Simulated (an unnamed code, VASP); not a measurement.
**FeI2 in two plane-wave programs**

Aim: how closely do two programs agree when they are given the same cell, functional and k mesh? The cell is taken from a series of VASP runs on this material, whose earlier steps may have relaxed, scaled or displaced it; both programs get it as it stands.

Main program and level: unnamed code; plane waves, with VASP 6.6.1 beside it; single point at PBE, DFT+U.

### 1. Set-up

The structure is trigonal, space group P-3m1 (No. 164). The conventional cell has a = 4.040 Å, b = 4.040 Å, c = 6.750 Å, α = 90.00°, β = 90.00°, γ = 120.00°. Nearest to Fe lie 6 I at 2.88 Å. I has 3 Fe at 2.88 Å nearest. Farther neighbours and most contacts between anions are not listed.

### 2. VASP: single point, PBE, DFT+U

A single point gives forces, pressure and levels at one fixed geometry, so differences don't come from the geometry; what else differs is listed under the comparison.

Lines of VASP's logs that name or quote its potential files are left out.

The input, INCAR:

```
SYSTEM = FeI2
PREC = Accurate
ENCUT = 350
EDIFF = 1E-06
NELM = 150
ISMEAR = -1
SIGMA = 0.1
LREAL = .FALSE.
ALGO = Normal
GGA = PE
NBANDS = 31
ISPIN = 2
MAGMOM = 4 -4 0 0 0 0
LDAU = .TRUE.
LDAUTYPE = 2
LDAUL = 2 -1
LDAUU = 4.5 0
LDAUJ = 0 0
LDAUPRINT = 1
LASPH = .TRUE.
LMAXMIX = 4
LORBIT = 11
LWAVE = .FALSE.
LCHARG = .TRUE.
KPAR = 4
AMIX = 0.2
BMIX = 1E-04
AMIX_MAG = 0.8
BMIX_MAG = 1E-04
```

The input, POSCAR:

```
FeI2
1.0
    4.0400000000      0.0000000000      0.0000000000
   -4.0400000000      6.9974852626      0.0000000000
    0.0000000000      0.0000000000      6.7500000000
Fe I
2 4
Direct
    0.0000000000      0.0000000000      0.0000000000
    0.0000000000      0.5000000000      0.0000000000
    0.3333333333      0.3333333334      0.2500000000
    0.3333333333      0.8333333333      0.2500000000
    0.6666666667      0.1666666666      0.7500000000
    0.6666666667      0.6666666666      0.7500000000
```

The input, KPOINTS:

```
Automatic mesh
0
Gamma
6 3 4
0 0 0
```

Potentials, in the order of the species: Fe and I (PBE family, release 64).

The run is started by

```console
> mpirun -np 4 vasp_std
```

Numbers of over 12 decimals in the logs are rounded to 6 here.

The program printed:

```text
[banner, memory and clock lines left out]
running    4 mpi-ranks, on    1 nodes
 distrk:  each k-point on    1 cores,    4 groups
 distr:  one band on    1 cores,    1 groups

 POSCAR found type information on POSCAR FeI
 POSCAR found :  2 types and       6 ions
 LDA part: xc-table for (Slater+PW92), standard interpolation
 POSCAR, INCAR and KPOINTS ok, starting setup
 FFT: planning ... GRIDC
 FFT: planning ... GRID_SOFT
 FFT: planning ... GRID
 WAVECAR not read
 entering main loop
       N       E                     dE             d eps       ncg     rms          rms(c)
DAV:   1     0.275261703547E+03    0.27526E+03   -0.13368E+04  3472   0.902E+02
DAV:   2     0.129143363519E+02   -0.26235E+03   -0.25129E+03  3542   0.236E+02
DAV:   3    -0.187726596299E+02   -0.31687E+02   -0.30915E+02  4475   0.934E+01
DAV:   4    -0.201377702865E+02   -0.13651E+01   -0.13589E+01  4657   0.226E+01
DAV:   5    -0.201772810124E+02   -0.39511E-01   -0.39476E-01  4543   0.389E+00    0.165E+01
DAV:   6    -0.176321614960E+02    0.25451E+01   -0.13631E+01  4455   0.739E+01    0.147E+01
DAV:   7    -0.180482280164E+02   -0.41607E+00   -0.34607E+00  3990   0.809E+00    0.115E+01
DAV:   8    -0.192940073667E+02   -0.12458E+01   -0.12086E+00  4959   0.882E+00    0.803E+00
DAV:   9    -0.197364057845E+02   -0.44240E+00   -0.84613E-01  4963   0.105E+01    0.476E+00
DAV:  10    -0.199556054794E+02   -0.21920E+00   -0.21082E-01  4697   0.388E+00    0.168E+00
DAV:  11    -0.201000417736E+02   -0.14444E+00   -0.92933E-02  5584   0.656E+00    0.844E-01
DAV:  12    -0.201204040847E+02   -0.20362E-01   -0.27650E-02  4734   0.167E+00    0.578E-01
DAV:  13    -0.201229935971E+02   -0.25895E-02   -0.40066E-03  4796   0.649E-01    0.252E-01
DAV:  14    -0.201248522186E+02   -0.18586E-02   -0.14971E-03  4999   0.449E-01    0.107E-01
[...]
DAV:  43    -0.201258078182E+02    0.17207E-04   -0.37191E-05  5652   0.492E-02    0.376E-02
DAV:  44    -0.201258106959E+02   -0.28777E-05   -0.18726E-06  3533   0.104E-02    0.372E-02
DAV:  45    -0.201258198562E+02   -0.91603E-05   -0.13638E-03  5800   0.332E-01    0.377E-02
DAV:  46    -0.201259212914E+02   -0.10144E-03   -0.11589E-03  5856   0.305E-01    0.290E-02
DAV:  47    -0.201250846424E+02    0.83665E-03   -0.15770E-02  5506   0.115E+00    0.515E-02
DAV:  48    -0.201262554225E+02   -0.11708E-02   -0.86038E-04  3493   0.207E-01    0.262E-02
DAV:  49    -0.201262870866E+02   -0.31664E-04   -0.57265E-05  5288   0.737E-02    0.239E-02
DAV:  50    -0.201262876765E+02   -0.58993E-06   -0.47488E-06  4454   0.198E-02
   1 F= -.20126288E+02 E0= -.20126275E+02  d E =-.250978E-04  mag=     0.0000
```

Parts of OUTCAR (step 2):

```text
ion  position               nearest neighbor table
   1  0.000  0.000  0.000-   5 2.88   4 2.88   5 2.88   4 2.88   6 2.88   3 2.88
   2  0.000  0.500  0.000-   3 2.88   6 2.88   4 2.88   6 2.88   3 2.88   5 2.88
   3  0.333  0.333  0.250-   2 2.88   2 2.88   1 2.88
   4  0.333  0.833  0.250-   2 2.88   1 2.88   1 2.88
   5  0.667  0.167  0.750-   1 2.88   1 2.88   2 2.88
   6  0.667  0.667  0.750-   2 2.88   2 2.88   1 2.88

  LATTYP: Found a simple orthorhombic cell.
 ALAT       =     4.0400000000
 B/A-ratio  =     1.6707920792
 C/A-ratio  =     1.7320508076

 Subroutine GETGRP returns: Found  4 space group operations
 (whereof  4 operations were pure point group operations)

The static configuration has the point symmetry C_2h.

 Found     28 irreducible k-points:

   k-points           NKPTS =     28   k-points in BZ     NKDIM =     28   number of bands    NBANDS=     31

   dimension x,y,z NGX =    28 NGY =   50 NGZ =   42
   dimension x,y,z NGXF=    56 NGYF=  100 NGZF=   84

   ENCUT  =  350.0 eV  25.72 Ry    5.07 a.u.   6.16 12.33 10.30*2*pi/ulx,y,z

   NELECT =      44.0000    total number of electrons

 k-points in reciprocal lattice and weights: Automatic mesh
   0.00000000  0.00000000  0.00000000       0.014
   0.16666667 -0.00000000  0.00000000       0.056
   0.33333333  0.00000000  0.00000000       0.056
   0.50000000  0.00000000  0.00000000       0.014
   0.00000000  0.33333333  0.00000000       0.028
   0.16666667  0.33333333  0.00000000       0.028
   0.50000000  0.33333333  0.00000000       0.028
  -0.33333333  0.33333333  0.00000000       0.028
   0.00000000  0.00000000  0.25000000       0.028
[...]
0.50000000  0.33333333  0.50000000       0.028
  -0.33333333  0.33333333  0.50000000       0.028

atom =   1  type =  1  l = 2

 onsite density matrix

spin component  1

  0.9631  0.0000  0.0000 -0.0100  0.0000
  0.0000  0.9718  0.0008 -0.0000 -0.0133
  0.0000  0.0008  0.9565 -0.0000  0.0011
 -0.0100 -0.0000 -0.0000  0.9716 -0.0000
  0.0000 -0.0133  0.0011 -0.0000  0.9605

spin component  2

  0.0332  0.0000  0.0000 -0.0306  0.0000
  0.0000  0.3431 -0.1359  0.0000  0.3216
  0.0000 -0.1359  0.0984  0.0000 -0.2247
 -0.0306  0.0000  0.0000  0.0740  0.0000
  0.0000  0.3216 -0.2247  0.0000  0.6549

 occupancies and eigenvectors

  o =  0.0162  v =  0.0000  0.0000  0.0000  0.0000  0.0000 -0.0000  0.1313  0.9540 -0.0000  0.2696      0.0000  0.0000  0.0000  0.0000  0.0000  0.0000  0.0000  0.0000  0.0000  0.0000
  o =  0.0168  v =  0.0000  0.0000  0.0000  0.0000  0.0000  0.8814  0.0000  0.0000  0.4723  0.0000      0.0000  0.0000  0.0000  0.0000  0.0000  0.0000  0.0000  0.0000  0.0000  0.0000
  o =  0.0904  v =  0.0000  0.0000  0.0000  0.0000  0.0000 -0.4723  0.0000  0.0000  0.8814 -0.0000      0.0000  0.0000  0.0000  0.0000  0.0000  0.0000  0.0000  0.0000  0.0000  0.0000
  o =  0.1417  v =  0.0000  0.0000  0.0000  0.0000  0.0000 -0.0000 -0.8528 -0.0300  0.0000  0.5214      0.0000  0.0000  0.0000  0.0000  0.0000  0.0000  0.0000  0.0000  0.0000  0.0000
  o =  0.9385  v =  0.0000  0.0000  0.0000  0.0000  0.0000  0.0000  0.5054 -0.2983  0.0000  0.8096      0.0000  0.0000  0.0000  0.0000  0.0000  0.0000  0.0000  0.0000  0.0000  0.0000
  o =  0.9514  v =  0.0000 -0.5327  0.2639 -0.0000 -0.8041  0.0000  0.0000  0.0000  0.0000  0.0000      0.0000  0.0000  0.0000  0.0000  0.0000  0.0000  0.0000  0.0000  0.0000  0.0000
  o =  0.9564  v = -0.8336  0.0000  0.0000 -0.5524  0.0000  0.0000  0.0000  0.0000  0.0000  0.0000      0.0000  0.0000  0.0000  0.0000  0.0000  0.0000  0.0000  0.0000  0.0000  0.0000
  o =  0.9569  v =  0.0000 -0.1434 -0.9645 -0.0000 -0.2216  0.0000  0.0000  0.0000  0.0000  0.0000      0.0000  0.0000  0.0000  0.0000  0.0000  0.0000  0.0000  0.0000  0.0000  0.0000
  o =  0.9782  v = -0.5524 -0.0000 -0.0000  0.8336 -0.0000  0.0000  0.0000  0.0000  0.0000  0.0000      0.0000  0.0000  0.0000  0.0000  0.0000  0.0000  0.0000  0.0000  0.0000  0.0000
  o =  0.9806  v =  0.0000 -0.8341 -0.0028  0.0000  0.5517  0.0000  0.0000  0.0000  0.0000  0.0000      0.0000  0.0000  0.0000  0.0000  0.0000  0.0000  0.0000  0.0000  0.0000  0.0000

atom =   2  type =  1  l = 2

[...]
o =  0.0168  v =  0.8814  0.0000  0.0000  0.4723  0.0000  0.0000  0.0000  0.0000  0.0000  0.0000      0.0000  0.0000  0.0000  0.0000  0.0000  0.0000  0.0000  0.0000  0.0000  0.0000
  o =  0.0904  v =  0.4723 -0.0000 -0.0000 -0.8814 -0.0000  0.0000  0.0000  0.0000  0.0000  0.0000      0.0000  0.0000  0.0000  0.0000  0.0000  0.0000  0.0000  0.0000  0.0000  0.0000
  o =  0.1417  v =  0.0000 -0.8528 -0.0300  0.0000  0.5214  0.0000  0.0000  0.0000  0.0000  0.0000      0.0000  0.0000  0.0000  0.0000  0.0000  0.0000  0.0000  0.0000  0.0000  0.0000
  o =  0.9385  v = -0.0000 -0.5054  0.2983 -0.0000 -0.8096  0.0000  0.0000  0.0000  0.0000  0.0000      0.0000  0.0000  0.0000  0.0000  0.0000  0.0000  0.0000  0.0000  0.0000  0.0000
  o =  0.9514  v =  0.0000  0.0000  0.0000  0.0000  0.0000  0.0000 -0.5327  0.2639 -0.0000 -0.8041      0.0000  0.0000  0.0000  0.0000  0.0000  0.0000  0.0000  0.0000  0.0000  0.0000
  o =  0.9564  v =  0.0000  0.0000  0.0000  0.0000  0.0000 -0.8336 -0.0000 -0.0000 -0.5524 -0.0000      0.0000  0.0000  0.0000  0.0000  0.0000  0.0000  0.0000  0.0000  0.0000  0.0000
  o =  0.9569  v =  0.0000  0.0000  0.0000  0.0000  0.0000 -0.0000  0.1434  0.9645 -0.0000  0.2216      0.0000  0.0000  0.0000  0.0000  0.0000  0.0000  0.0000  0.0000  0.0000  0.0000
  o =  0.9782  v =  0.0000  0.0000  0.0000  0.0000  0.0000 -0.5524 -0.0000 -0.0000  0.8336  0.0000      0.0000  0.0000  0.0000  0.0000  0.0000  0.0000  0.0000  0.0000  0.0000  0.0000
  o =  0.9806  v =  0.0000  0.0000  0.0000  0.0000  0.0000 -0.0000  0.8341  0.0028  0.0000 -0.5517      0.0000  0.0000  0.0000  0.0000  0.0000  0.0000  0.0000  0.0000  0.0000  0.0000

 average (electrostatic) potential at core
       1 -46.5414       2 -46.5414       3 -91.8404       4 -91.8404       5 -91.8404
       6 -91.8404

 E-fermi :   4.2871

 spin component 1
 k-point     1 :       0.0000    0.0000    0.0000
  band No.  band energies     occupation
    ...
     18       2.9050      1.00000
     19       2.9747      1.00000
     20       3.0537      1.00000
     21       3.0900      0.99999
     22       3.0941      0.99999
     23       5.6581      0.00000
     24       5.7577      0.00000
     25       5.8648      0.00000
     26       6.7201      0.00000
     27       6.9240      0.00000
    ...

 k-point     2 :       0.1667   -0.0000    0.0000
  band No.  band energies     occupation
    ...
     18       2.1826      1.00000
     19       2.2945      1.00000
     20       2.5792      1.00000
     21       2.9202      1.00000
     22       3.0919      0.99999
     23       5.6088      0.00000
     24       5.8025      0.00000
     25       5.8423      0.00000
     26       6.8052      0.00000
     27       7.0755      0.00000
    ...

 k-point     3 :       0.3333    0.0000    0.0000
  band No.  band energies     occupation
    ...
     18       1.7775      1.00000
     19       2.0763      1.00000
     20       2.1431      1.00000
     21       2.6471      1.00000
     22       2.9450      1.00000
     23       5.5069      0.00001
     24       5.6925      0.00000
     25       5.9101      0.00000
     26       6.6260      0.00000
     27       7.2714      0.00000
    ...

 k-point     4 :       0.5000    0.0000    0.0000
  band No.  band energies     occupation
    ...
     18       1.6578      1.00000
     19       1.8527      1.00000
     20       1.9345      1.00000
     21       2.7013      1.00000
     22       2.9372      1.00000
     23       5.3962      0.00002
     24       5.5512      0.00000
     25       5.9278      0.00000
     26       6.4071      0.00000
     27       7.2772      0.00000
    ...

 k-point     5 :       0.0000    0.3333    0.0000
  band No.  band energies     occupation
    ...
     18       2.3123      1.00000
     19       2.6026      1.00000
     20       2.6565      1.00000
     21       2.9918      1.00000
     22       3.2872      0.99995
     23       5.6225      0.00000
     24       5.8846      0.00000
     25       5.9012      0.00000
     26       6.9009      0.00000
     27       7.2085      0.00000
    ...

 k-point     6 :       0.1667    0.3333    0.0000
  band No.  band energies     occupation
    ...
     18       2.0102      1.00000
     19       2.4771      1.00000
     20       2.6105      1.00000
     21       2.7577      1.00000
     22       2.9298      1.00000
     23       5.6507      0.00000
     24       5.7680      0.00000
     25       5.9765      0.00000
     26       6.7535      0.00000
     27       7.6175      0.00000
    ...

  Total        1.8669167      0.7730438      0.2147228      0.0000000     -0.3018420      0.0000000
  in kB       15.6750303      6.4906409      1.8028587      0.0000000     -2.5343299      0.0000000
  external PRESSURE =       7.9895099 kB  Pullay stress =       0.0000000 kB

  energy-cutoff  :      350.00
  volume of cell :      190.82
      direct lattice vectors                 reciprocal lattice vectors
     4.040000000  0.000000000  0.000000000     0.247524752  0.142908482  0.000000000
    -4.040000000  6.997485263  0.000000000     0.000000000  0.142908482  0.000000000
     0.000000000  0.000000000  6.750000000     0.000000000  0.000000000  0.148148148

 POSITION                                       TOTAL-FORCE (eV/Angst)
 -----------------------------------------------------------------------------------
      0.00000      0.00000      0.00000         0.000000     -0.000000      0.000000
     -2.02000      3.49874      0.00000        -0.000000     -0.000000      0.000000
     -0.00000      2.33250      1.68750        -0.000000     -0.034414     -0.301661
     -2.02000      5.83124      1.68750        -0.000000     -0.034414     -0.301661
      2.02000      1.16625      5.06250         0.000000      0.034414      0.301661
      0.00000      4.66499      5.06250         0.000000      0.034414      0.301661
 -----------------------------------------------------------------------------------
    total drift:                               -0.000000      0.000000      0.000000

  FREE ENERGIE OF THE ION-ELECTRON SYSTEM (eV)
  ---------------------------------------------------
  free  energy   TOTEN  =       -20.1262876765 eV

  energy  without entropy=      -20.1262625787  energy(sigma->0) =      -20.12627513

 total charge
# of ion       s       p       d       tot
------------------------------------------
    1        0.288   0.261   6.011   6.560
    2        0.288   0.261   6.011   6.560
    3        1.511   2.791   0.018   4.321
    4        1.511   2.791   0.018   4.321
    5        1.511   2.791   0.018   4.321
    6        1.511   2.791   0.018   4.321
--------------------------------------------------
tot          6.620  11.686  12.096  30.402

 magnetization (x)
# of ion       s       p       d       tot
------------------------------------------
    1        0.029   0.020   3.616   3.665
    2       -0.029  -0.020  -3.616  -3.665
    3       -0.002  -0.008  -0.000  -0.010
    4        0.002   0.008   0.000   0.010
    5        0.002   0.008   0.000   0.010
    6       -0.002  -0.008  -0.000  -0.010
--------------------------------------------------
tot          0.000   0.000   0.000   0.000

[... 1 further part left out ...]
```

The run ends at a pressure of 0.80 GPa, with forces up to 0.30 eV/Å.

[end of part 1 of 2]

[Lines on the potential files, build, host, timing and source positions are cut from VASP's logs without a mark.]

[Logs are printed without paths, hosts, clocks, repeated set-up lines and the standing remarks that a program may print on its own settings, such as how far it seeks lower states.]

[Hosts, paths, dates, database ids (printed as entryN), source tags and the programs' standing remarks are cut or masked in the printed files.]
